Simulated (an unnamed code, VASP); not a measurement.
# Ge (amorphous Ge) in two plane-wave programs

One calculation is typed for both programs; each brings its own data sets. How far apart do they land? The cell is taken from a series of runs on this material, whose earlier steps may have relaxed, scaled, displaced or heated it; both programs get it as it stands.

Program: the unnamed code. Level of theory: plane waves, with VASP 6.6.1 beside it; PBE. Results are calculated unless marked as measured.

### Step 1. Starting point

The cell holds 65 atoms: 65 Ge. Cell: a = 11.764 Å, b = 12.339 Å, c = 10.909 Å, α = 89.4°, β = 91.5°, γ = 90.5°. As first built, before any earlier steps moved the atoms or strained the cell (in the runner's words): 65 atoms (65 Ge) placed at random at 5.01 g/cm^3, melted at 3500 K for 10 ps at fixed volume with the Tersoff potential (Tersoff, Phys. Rev. B 39, 5566 (1989)). Quenched from 3500 K to 700 K at 5 K/ps and fixed volume, held 5 ps, then minimised at fixed cell.

### Step 2. The unnamed code: single point, PBE

The unnamed code runs on its PAW soft_1 files.

A single point takes one fixed geometry, so differences don't come from the geometry; what else differs is listed under the comparison.

input.yaml

```yaml
crystal:
  lattice:
    - [11.76256, -0.05583, -0.1463]
    - [-0.05583, 12.33861, 0.05615]
    - [-0.1463, 0.05615, 10.90751]
  atoms:
    - { symbol: Ge, position: [0.4933, 0.88501, 0.48209] }
    - { symbol: Ge, position: [0.40211, 0.45308, 0.37793] }
    - { symbol: Ge, position: [0.63274, 0.20764, 0.4989] }
    - { symbol: Ge, position: [0.28762, 0.82474, 0.46594] }
    - { symbol: Ge, position: [0.49794, 0.92956, 0.17358] }
    - { symbol: Ge, position: [0.05258, 0.22538, 0.30269] }
    - { symbol: Ge, position: [0.01321, 0.08556, 0.93956] }
    - { symbol: Ge, position: [0.51825, 0.33244, 0.0542] }
    - { symbol: Ge, position: [0.37053, 0.11843, 0.8606] }
    - { symbol: Ge, position: [0.40746, 0.43724, 0.89174] }
    - { symbol: Ge, position: [0.85321, 0.97024, 0.41962] }
    - { symbol: Ge, position: [0.19533, 0.29168, 0.14902] }
    - { symbol: Ge, position: [0.81428, 0.76858, 0.41514] }
    - { symbol: Ge, position: [0.73627, 0.34185, 0.35517] }
    - { symbol: Ge, position: [0.7909, 0.07824, 0.63097] }
    - { symbol: Ge, position: [0.32279, 0.2934, 0.73184] }
    - { symbol: Ge, position: [0.52697, 0.85045, 0.70627] }
    - { symbol: Ge, position: [0.75465, 0.05782, 0.24311] }
    - { symbol: Ge, position: [0.38707, 0.13959, 0.34922] }
    - { symbol: Ge, position: [0.93928, 0.43888, 0.9715] }
    - { symbol: Ge, position: [0.21415, 0.13428, 0.01098] }
    - { symbol: Ge, position: [0.56997, 0.16389, 0.9363] }
    - { symbol: Ge, position: [0.57201, 0.55037, 0.82822] }
    - { symbol: Ge, position: [0.64666, 0.44843, 0.18778] }
    - { symbol: Ge, position: [0.39272, 0.30397, 0.22706] }
    - { symbol: Ge, position: [0.10078, 0.61616, 0.23585] }
    - { symbol: Ge, position: [0.12033, 0.47059, 0.08454] }
    - { symbol: Ge, position: [0.8514, 0.23259, 0.21487] }
    - { symbol: Ge, position: [0.88226, 0.46783, 0.4383] }
    - { symbol: Ge, position: [0.67326, 0.41581, 0.70767] }
    - { symbol: Ge, position: [0.72829, 0.23258, 0.80276] }
    - { symbol: Ge, position: [0.09566, 0.31904, 0.69709] }
    - { symbol: Ge, position: [0.60383, 0.71519, 0.44549] }
    - { symbol: Ge, position: [0.14544, 0.07417, 0.58654] }
    - { symbol: Ge, position: [0.04232, 0.79385, 0.75237] }
    - { symbol: Ge, position: [0.73433, 0.89209, 0.72389] }
    - { symbol: Ge, position: [0.21091, 0.52545, 0.413] }
    - { symbol: Ge, position: [0.52774, 0.58975, 0.28224] }
    - { symbol: Ge, position: [0.85938, 0.74439, 0.63818] }
    - { symbol: Ge, position: [0.56788, 0.04262, 0.36236] }
    - { symbol: Ge, position: [0.66174, 0.68548, 0.98359] }
    - { symbol: Ge, position: [0.77089, 0.86003, 0.94488] }
    - { symbol: Ge, position: [0.82875, 0.53998, 0.63811] }
    - { symbol: Ge, position: [0.99685, 0.48423, 0.76011] }
    - { symbol: Ge, position: [0.49769, 0.73378, 0.12067] }
    - { symbol: Ge, position: [0.25695, 0.56525, 0.94759] }
    - { symbol: Ge, position: [0.07506, 0.37039, 0.46649] }
    - { symbol: Ge, position: [0.99068, 0.13676, 0.71614] }
    - { symbol: Ge, position: [0.49758, 0.35564, 0.57485] }
    - { symbol: Ge, position: [0.13353, 0.78519, 0.11186] }
    - { symbol: Ge, position: [0.30852, 0.02347, 0.17966] }
    - { symbol: Ge, position: [0.20724, 0.89672, 0.66105] }
    - { symbol: Ge, position: [0.35965, 0.90957, 0.82691] }
    - { symbol: Ge, position: [0.89617, 0.61789, 0.28539] }
    - { symbol: Ge, position: [0.15129, 0.62137, 0.75874] }
    - { symbol: Ge, position: [0.87483, 0.24277, 0.98537] }
    - { symbol: Ge, position: [0.98665, 0.87514, 0.95648] }
    - { symbol: Ge, position: [0.50407, 0.6557, 0.64563] }
    - { symbol: Ge, position: [0.17542, 0.90328, 0.28697] }
    - { symbol: Ge, position: [0.3156, 0.75667, 0.99754] }
    - { symbol: Ge, position: [0.79758, 0.55488, 0.08983] }
    - { symbol: Ge, position: [0.65536, 0.0013, 0.05032] }
    - { symbol: Ge, position: [0.05151, 0.03418, 0.38622] }
    - { symbol: Ge, position: [0.26503, 0.23019, 0.503] }
    - { symbol: Ge, position: [0.29003, 0.64651, 0.57901] }
kpoints:
  mp_grid: { grid: [1, 1, 1] }
hamiltonian:
  xc: pbe
  pseudopotentials: { kind: paw, paw: { folder: soft_1 } }
scf:
  occupations: { method: fermi_dirac, width: 0.025 }
output:
  forces: true
  stress: true
  populations: true
  dos:
    method: { smearing: { sigma: 0.15 } }
    de: 0.1
    projected: { site_lists: { Ge: [Ge] } }
  eigenvalues: true
  write_density: true
  write_potential: true
  volumetric_format: npy
  elf: true
```

On the command line:

```console
$ dft run input.yaml --threads 4 --pin off --max-ram 8192MiB --backend cpu --events-out ev --progress --plain --runs-dir out
```

Numbers of over 12 decimals in the logs are rounded to 6 here.

Log:

```text
Engine: dft, aarch64-unknown-linux-gnu
Pseudopotentials: kind: paw
Pseudopotential: Ge, paw, valence charge 14, recommended cutoff 420 eV (normal), soft_1/Ge.paw
Functional definition: PBE
  parameter kappa = 0.804
  parameter beta = 0.066725
  exchange = pbe_x(kappa = kappa, mu = beta*pi^2/3)
  correlation = pbe_c(beta = beta)
Crystal: 65 atoms, lattice volume = 1582.712 Å³
Basis set: ecut = 420 eV, 30963 PW (Γ), exchange–correlation on 160×180×150 points (8 copies of the dense FFT grid, shifted against one another)
Bands: 546, of which v1, the nominal top of the filled ones, is band 455 counted from 1 (454 counted from 0)
Symmetry: 1 space group operations
Space group: P1 (ITA 1), of the structure as read, at distance tolerance 1.2e-4 Å
k-points: 1
Non-local potential: Ge, projectors of the file, l = 0: 2, l = 1: 2, l = 2: 3, l = 3: 1
PAW form: soft (Blöchl's): semilocal exchange-correlation on the pseudo side does not see the compensation charge
PAW one-centre angular grid: Ge, 590 points (default); XC on 64 Gauss nodes
Initial density: superposition of atomic densities (chi_scale 0.1, normalization cell)
Initial wavefunctions: pseudopotential atomic-orbital guess
Functional: x = pbe(κ = 0.804, μ = 0.219515), c = pbe(β = 0.066725)
SCF iter   1: F=—  HF=-279164.144060 eV  |F-HF|=—  |Δ(HF+E_count)|=         —  Δρ=3.02e-2  dr2=1.52e1  ethr=3.10e-3  ⟨swp⟩=6.0  Hψ=1941  notcnv=0
preconditioner: auto → Resta (q_TF=auto, 2.488 Å⁻¹)  ε∞=2.6  [insulator: Δε(μ)=0.350 eV  Ē_g=21.939 eV  σ=0.025 eV  W_gap=1.00  n_scr=410 (ndim 8)  ℏωp=28.2 eV  f_vac=0.042  D(μ)=0.15/eV (n_scr^D=0)  ε∞_Penn≈2.6]
SCF iter   2: F=—  HF=-279162.799269 eV  |F-HF|=—  |Δ(HF+E_count)|=    1.34e0  Δρ=1.74e-2  dr2=4.78e0  ethr=1.67e-3  ⟨swp⟩=2.0  Hψ=637  notcnv=0  defer=81
SCF iter   3: F=—  HF=-279162.916657 eV  |F-HF|=—  |Δ(HF+E_count)|=   1.17e-1  Δρ=7.02e-3  dr2=5.17e0  ethr=5.26e-4  ⟨swp⟩=3.0  Hψ=577  notcnv=0  defer=81
SCF iter   4: F=—  HF=-279162.405297 eV  |F-HF|=—  |Δ(HF+E_count)|=   5.11e-1  Δρ=2.06e-3  dr2=6.62e-1  ethr=5.26e-4  ⟨swp⟩=2.0  Hψ=637  notcnv=0  defer=81
SCF iter   5: F=—  HF=-279162.356040 eV  |F-HF|=—  |Δ(HF+E_count)|=   4.93e-2  Δρ=1.01e-3  dr2=7.15e-2  ethr=7.27e-5  ⟨swp⟩=4.0  Hψ=551  notcnv=0  defer=81
SCF iter   6: F=—  HF=-279162.364851 eV  |F-HF|=—  |Δ(HF+E_count)|=   8.81e-3  Δρ=6.38e-4  dr2=2.53e-2  ethr=7.86e-6  ⟨swp⟩=2.0  Hψ=554  notcnv=0  defer=81
SCF iter   7: F=—  HF=-279162.370836 eV  |F-HF|=—  |Δ(HF+E_count)|=   5.98e-3  Δρ=3.19e-4  dr2=4.72e-3  ethr=2.78e-6  ⟨swp⟩=2.0  Hψ=542  notcnv=0  defer=81
SCF iter   8: F=—  HF=-279162.373806 eV  |F-HF|=—  |Δ(HF+E_count)|=   2.97e-3  Δρ=1.54e-4  dr2=2.73e-3  ethr=5.19e-7  ⟨swp⟩=2.0  Hψ=597  notcnv=0  defer=81
SCF iter   9: F=—  HF=-279162.374313 eV  |F-HF|=—  |Δ(HF+E_count)|=   5.07e-4  Δρ=6.58e-5  dr2=1.47e-4  ethr=3.00e-7  ⟨swp⟩=2.0  Hψ=542  notcnv=0  defer=81
SCF iter  10: F=—  HF=-279162.374465 eV  |F-HF|=—  |Δ(HF+E_count)|=   1.52e-4  Δρ=3.35e-5  dr2=3.10e-5  ethr=1.62e-8  ⟨swp⟩=2.0  Hψ=891  notcnv=0  defer=81
SCF iter  11: F=—  HF=-279162.374835 eV  |F-HF|=—  |Δ(HF+E_count)|=   3.70e-4  Δρ=1.57e-5  dr2=1.66e-5  ethr=3.40e-9  ⟨swp⟩=2.0  Hψ=985  notcnv=0  defer=81
SCF iter  12: F=—  HF=-279162.374846 eV  |F-HF|=—  |Δ(HF+E_count)|=   1.11e-5  Δρ=7.19e-6  dr2=3.17e-6  ethr=1.82e-9  ⟨swp⟩=2.0  Hψ=597  notcnv=0  defer=81
SCF iter  13: F=—  HF=-279162.374848 eV  |F-HF|=—  |Δ(HF+E_count)|=   2.05e-6  Δρ=3.90e-6  dr2=8.62e-7  ethr=3.49e-10  ⟨swp⟩=2.0  Hψ=597  notcnv=0  defer=81
SCF iter  14: F=—  HF=-279162.374848 eV  |F-HF|=—  |Δ(HF+E_count)|=   5.21e-7  Δρ=2.13e-6  dr2=2.99e-7  ethr=9.47e-11  ⟨swp⟩=2.0  Hψ=922  notcnv=0  defer=81
SCF iter  15: F=-279162.374849 eV  HF=-279162.374849 eV  |F-HF|=1.66e-8  |Δ(HF+E_count)|=   1.41e-7  Δρ=1.13e-6  dr2=8.58e-8  ethr=1.10e-11  ⟨swp⟩=12.0  Hψ=3975  notcnv=0
SCF 1 converged in 15 iterations: F = -279162.374849 eV  dr2 = 8.58e-8
  greatest PAW one-centre occupation: 0.998 electrons in one spin orbital (limit 2), on the Ge atom at site 63 (counted from 0), in its partial waves of l = 2
SCF converged after 15 iterations
Free energy (F): -279162.374849 eV
Harris-Foulkes:  -279162.374849 eV  (|F-HF|=1.66e-8)
Internal energy: -279162.372127 eV  (E = F + TS)
E sigma→0 (E₀):  -279162.373488 eV
Entropy (-TS):   -0.002722 eV (-0.042 meV/atom)
Fermi energy:    7.420191 eV
--- Per-component energies (eV) ---
  E_band       = -10491.750213
  E_kinetic    = 5977.348616
  E_local      = -152378.180635  (includes V_loc(G=0)·N_el)
  E_nonlocal   = 14078.885299
  E_hartree    = 72418.464468
  E_xc         = -4639.262005
  E_vxc        = -4203.367872  (∫ρ·V_xc dr)
  E_paw        = -130786.170318  (= ΣΔE_a)
  E_vpaw       = -18803.351909  (= ΣTr[D̂ρ^β])
  E_aug_tail   = 0.001000  (compensation charges beyond the density's cutoff)
  E_ewald      = -83833.458552
  E_smearing   = -0.002722  (= −TS)
[...]
atom  39  Ge     0.00490996    -0.00001725    -0.01078962
  atom  40  Ge    -0.00376570     0.01532939     0.01066446
  atom  41  Ge    -0.00181124    -0.00189309    -0.00505279
  atom  42  Ge     0.00290255    -0.00175839    -0.00832352
  atom  43  Ge    -0.00672246    -0.00739818    -0.00200362
  atom  44  Ge     0.00760162     0.00750700     0.00599103
  atom  45  Ge     0.00366688     0.00367834     0.01043451
  atom  46  Ge     0.00010161    -0.00446622     0.00250572
  atom  47  Ge    -0.01884601     0.00459940     0.00964251
  atom  48  Ge    -0.00420063    -0.00211843    -0.00372125
  atom  49  Ge    -0.00246511     0.01754434     0.00348652
  atom  50  Ge    -0.00216113     0.01032137     0.01571351
  atom  51  Ge    -0.01017651     0.00523295     0.01645875
  atom  52  Ge     0.00483277     0.00330440    -0.00417577
  atom  53  Ge     0.00024384    -0.00444062    -0.00062032
  atom  54  Ge    -0.00399534    -0.00414301     0.01521841
  atom  55  Ge    -0.00127815    -0.00141796    -0.00287573
  atom  56  Ge     0.00334913    -0.00387926     0.00260639
  atom  57  Ge     0.00926388     0.00240019     0.00536187
  atom  58  Ge     0.00306768    -0.00595197     0.01120284
  atom  59  Ge     0.00450868    -0.00419037    -0.02475541
  atom  60  Ge    -0.00177824     0.00497988    -0.00707488
  atom  61  Ge     0.00590044     0.00280628     0.00162980
  atom  62  Ge     0.00148289     0.00716427     0.00481597
  atom  63  Ge    -0.01339951    -0.00293851     0.00659550
  atom  64  Ge     0.00106516    -0.01894529    -0.00492240
  atom  65  Ge    -0.00701902    -0.00170692     0.00648875
  max |Σ_I F_I| component: 1.07e-5 eV/Å
--- Stress (GPa, compression-positive) ---
        0.001964       0.008123      -0.005542
        0.008123       0.039785      -0.010599
       -0.005542      -0.010599      -0.019468
  P = ⅓ Tr σ = 0.0074 GPa (0.074 kbar)
--- Band table (eV) ---
  k-point 0: bands = [... 451 lower, 6.8978, 6.9581, 7.1084, 7.2831, 7.5581, 7.6412, 7.7473, 7.8721, ... 87 higher]
--- Löwdin populations: 65 sites ---
  site symbol       q [e]
     0     Ge     13.9548
     1     Ge     13.9591
     2     Ge     13.9204
     3     Ge     13.9841
     4     Ge     13.9754
     5     Ge     13.9871
     6     Ge     13.9832
     7     Ge     13.9858
     8     Ge     13.9519
     9     Ge     13.9625
    10     Ge     13.9836
    11     Ge     13.9652
    12     Ge     13.9601
    13     Ge     13.9973
    14     Ge     13.9748
    15     Ge     13.9619
    16     Ge     13.9930
    17     Ge     13.9397
    18     Ge     14.0062
    19     Ge     13.9713
    20     Ge     13.9723
    21     Ge     13.9541
    22     Ge     13.9873
    23     Ge     13.9594
[...]
57     Ge     13.9649
    58     Ge     13.9675
    59     Ge     13.9504
    60     Ge     13.9767
    61     Ge     13.9735
    62     Ge     13.9487
    63     Ge     13.9530
    64     Ge     13.9388
  spilling = 0.002054 (of n_electrons = 910.000000)
```

It took 61 s on 4 threads of Arm Neoverse V1, shared host; peak memory 2.3 GiB.

The column dr2 measures how far the density is from self-consistency, as an energy; F and HF (Harris–Foulkes) agree once it is small.

### Step 3. VASP: single point, PBE

The same cell, functional, mesh and smearing now go to VASP, with its own data sets.

Lines of VASP's logs that name or quote its potential files are left out.

INCAR

```
SYSTEM = Ge
PREC = Accurate
ENCUT = 500
EDIFF = 1E-06
NELM = 120
ISMEAR = -1
SIGMA = 0.025
LREAL = Auto
ALGO = Normal
GGA = PE
NBANDS = 528
LORBIT = 11
LWAVE = .FALSE.
LCHARG = .FALSE.
ISIF = 2
LASPH = .TRUE.
GGA_COMPAT = .FALSE.
EFERMI = MIDGAP
NCORE = 2
```

POSCAR

```
Ge
1.0
   11.7625600000     -0.0558300000     -0.1463000000
   -0.0558300000     12.3386100000      0.0561500000
   -0.1463000000      0.0561500000     10.9075100000
Ge
65
Direct
    0.4933000000      0.8850100000      0.4820900000
    0.4021100000      0.4530800000      0.3779300000
    0.6327400000      0.2076400000      0.4989000000
    0.2876200000      0.8247400000      0.4659400000
    0.4979400000      0.9295600000      0.1735800000
    0.0525800000      0.2253800000      0.3026900000
    0.0132100000      0.0855600000      0.9395600000
    0.5182500000      0.3324400000      0.0542000000
    0.3705300000      0.1184300000      0.8606000000
    0.4074600000      0.4372400000      0.8917400000
    0.8532100000      0.9702400000      0.4196200000
    0.1953300000      0.2916800000      0.1490200000
    0.8142800000      0.7685800000      0.4151400000
    0.7362700000      0.3418500000      0.3551700000
    0.7909000000      0.0782400000      0.6309700000
    0.3227900000      0.2934000000      0.7318400000
    0.5269700000      0.8504500000      0.7062700000
    0.7546500000      0.0578200000      0.2431100000
    0.3870700000      0.1395900000      0.3492200000
    0.9392800000      0.4388800000      0.9715000000
    0.2141500000      0.1342800000      0.0109800000
    0.5699700000      0.1638900000      0.9363000000
    0.5720100000      0.5503700000      0.8282200000
    0.6466600000      0.4484300000      0.1877800000
    0.3927200000      0.3039700000      0.2270600000
    0.1007800000      0.6161600000      0.2358500000
    0.1203300000      0.4705900000      0.0845400000
    0.8514000000      0.2325900000      0.2148700000
    0.8822600000      0.4678300000      0.4383000000
    0.6732600000      0.4158100000      0.7076700000
    0.7282900000      0.2325800000      0.8027600000
    0.0956600000      0.3190400000      0.6970900000
    0.6038300000      0.7151900000      0.4454900000
    0.1454400000      0.0741700000      0.5865400000
    0.0423200000      0.7938500000      0.7523700000
    0.7343300000      0.8920900000      0.7238900000
    0.2109100000      0.5254500000      0.4130000000
    0.5277400000      0.5897500000      0.2822400000
    0.8593800000      0.7443900000      0.6381800000
    0.5678800000      0.0426200000      0.3623600000
    0.6617400000      0.6854800000      0.9835900000
    0.7708900000      0.8600300000      0.9448800000
    0.8287500000      0.5399800000      0.6381100000
    0.9968500000      0.4842300000      0.7601100000
    0.4976900000      0.7337800000      0.1206700000
    0.2569500000      0.5652500000      0.9475900000
    0.0750600000      0.3703900000      0.4664900000
    0.9906800000      0.1367600000      0.7161400000
    0.4975800000      0.3556400000      0.5748500000
    0.1335300000      0.7851900000      0.1118600000
    0.3085200000      0.0234700000      0.1796600000
    0.2072400000      0.8967200000      0.6610500000
    0.3596500000      0.9095700000      0.8269100000
    0.8961700000      0.6178900000      0.2853900000
    0.1512900000      0.6213700000      0.7587400000
    0.8748300000      0.2427700000      0.9853700000
    0.9866500000      0.8751400000      0.9564800000
    0.5040700000      0.6557000000      0.6456300000
    0.1754200000      0.9032800000      0.2869700000
    0.3156000000      0.7566700000      0.9975400000
    0.7975800000      0.5548800000      0.0898300000
    0.6553600000      0.0013000000      0.0503200000
    0.0515100000      0.0341800000      0.3862200000
    0.2650300000      0.2301900000      0.5030000000
    0.2900300000      0.6465100000      0.5790100000
```

KPOINTS

```
Automatic mesh
0
Gamma
1 1 1
0 0 0
```

Potentials, in the order of the species: Ge_d (PBE family, release 64).

On the command line:

```console
$ mpirun -np 8 vasp_gam
```

Log:

```text
[banner, memory and clock lines left out]
running    8 mpi-ranks, on    1 nodes
[...]
LDA part: xc-table for (Slater+PW92), standard interpolation
 POSCAR, INCAR and KPOINTS ok, starting setup
[...]
entering main loop
       N       E                     dE             d eps       ncg     rms          rms(c)
DAV:   1     0.189641469879E+05    0.18964E+05   -0.36350E+05  1080   0.529E+03
DAV:   2     0.451993312974E+04   -0.14444E+05   -0.13928E+05  1056   0.121E+03
DAV:   3     0.678121874194E+03   -0.38418E+04   -0.36949E+04  1056   0.326E+02
DAV:   4    -0.187876403604E+03   -0.86600E+03   -0.79786E+03  1176   0.141E+02
[...]
DAV:  18    -0.281688902542E+03   -0.31083E-05   -0.34023E-05  1104   0.324E-02    0.194E-03
DAV:  19    -0.281688903496E+03   -0.95446E-06   -0.12935E-05  1168   0.152E-02    0.127E-03
DAV:  20    -0.281688904041E+03   -0.54491E-06   -0.65465E-06   888   0.116E-02
   1 F= -.28168890E+03 E0= -.28168753E+03  d E =-.275251E-02
```

Parts of OUTCAR (step 3):

```text
  Total       -1.1054122     -0.7607615     -1.3244431      0.0828314     -0.0838829     -0.0530485
  in kB       -1.1190071     -0.7701177     -1.3407318      0.0838501     -0.0849145     -0.0537009
  external PRESSURE =      -1.0766188 kB  Pullay stress =       0.0000000 kB

 POSITION                                       TOTAL-FORCE (eV/Angst)
 -----------------------------------------------------------------------------------
      5.68253     10.91932      5.23593         0.000832      0.003943     -0.004358
      4.64926      5.58915      4.08889         0.008697     -0.005115     -0.000345
      7.35806      2.55468      5.36085         0.001632     -0.004863     -0.017091
      3.26894     10.18625      5.08648         0.004683     -0.005059      0.010656
      5.77976     11.45142      1.87267         0.003490     -0.009352     -0.005347
      0.56161      2.79494      3.30656         0.007707      0.005690     -0.003792
      0.01315      1.10771     10.25113        -0.000457      0.008528     -0.000657
      6.06946      4.07596      0.53403         0.000688     -0.009605     -0.000803
      4.22586      1.48890      9.33944        -0.006733      0.007367     -0.005973
      4.63790      5.42226      9.69160        -0.000640      0.014660     -0.003302
      9.92037     11.94734      4.50666         0.009565     -0.001470     -0.003190
      2.25949      3.59639      1.61324        -0.005329     -0.000087      0.000071
      9.47437      9.46106      4.45217        -0.003114      0.002339      0.001931
      8.58937      4.19679      3.78550         0.003835      0.006752      0.003699
[...]
-----------------------------------------------------------------------------------
    total drift:                               -0.005991     -0.003902     -0.000676

  FREE ENERGIE OF THE ION-ELECTRON SYSTEM (eV)
  ---------------------------------------------------
  free  energy   TOTEN  =      -281.6889040414 eV

  energy  without entropy=     -281.6861515342  energy(sigma->0) =     -281.68752779

[... 2 further parts left out ...]
```

The run ends at a pressure of -0.11 GPa, with forces up to 0.032 eV/Å.

### Step 4. Side by side

Known differences besides the potentials themselves: the cutoff is 420 eV in the unnamed code and 500 eV in VASP (PREC = Accurate, projectors in real space). Total energies have different zeros and are not compared.

The two programs side by side:

| quantity | unnamed code | VASP | difference |
| --- | --- | --- | --- |
| pressure (GPa) | 0.01 | -0.11 | +0.12 |
| gap on the k mesh (eV) | 0.275 | 0.274 | +0.001 |

The largest component of a force difference here is 5 meV/Å. A gap on the mesh is an upper bound, since the band edges may lie between its points.

### Step 5. Summary of results

```
difference in gap on the k mesh (single point, PBE) : 6.1e-4 eV
```

What this shows: The difference in gap on the k mesh is 6.1e-4 eV (single point, PBE), within the 0.08 eV picked in this series as the mark of a large difference. Such differences can come from data sets, numerical settings and the points named under the comparisons, not from the functional's error against experiment.

[Lines on the potential files, build, host, timing and source positions are cut from VASP's logs without a mark.]

[Logs are printed without paths, hosts, clocks, repeated set-up lines and the standing remarks that a program may print on its own settings, such as how far it seeks lower states.]

[Hosts, paths, dates, database ids (printed as entryN), source tags and the programs' standing remarks are cut or masked in the printed files.]

[VASP runs that did not converge can be left out without a line of their own.]
